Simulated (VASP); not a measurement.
Here is the system:

```
CELL_PARAMETERS angstrom
      4.76011     0.00000     0.00000
      0.00000     4.76011     0.00000
      0.00000     0.00000     4.76011
ATOMIC_POSITIONS crystal
  Ag 0.75000 0.25000 0.75000
  Ag 0.25000 0.75000 0.75000
  Ag 0.75000 0.75000 0.25000
  Ag 0.25000 0.25000 0.25000
  O  0.00000 0.00000 0.00000
  O  0.50000 0.50000 0.50000
```

Computed with rev-vdW-DF2, VASP's PBE PAW potentials (set 64) (plane waves; VASP 6.6.1). Numerical set-up: 520 eV cut-off, 7×7×7 Γ-centred mesh, first-order Methfessel-Paxton smearing of 0.10 eV, potentials Ag O.

Question: Give the energy at these volumes per atom, relative to the lowest: 16.87, 17.41, 17.95, 18.49, 19.02 Å³.

Answer: 19.0, 4.7, 0.0, 3.3, 13.3 meV/atom. A third-order Birch-Murnaghan fit gives B0 = 78.6 GPa and B0′ = 5.2.

Measured: a 4.745 Å at 15 K (computed value off by +0.3 %), as given by M. K. Gupta et al., Journal of Applied Physics (2014), arXiv:1311.4701. The calculation is for a static lattice, while the measured a holds thermal and zero-point effects, which are part of the difference.

The compound is Ag2O in the cuprite structure. It was relaxed first.
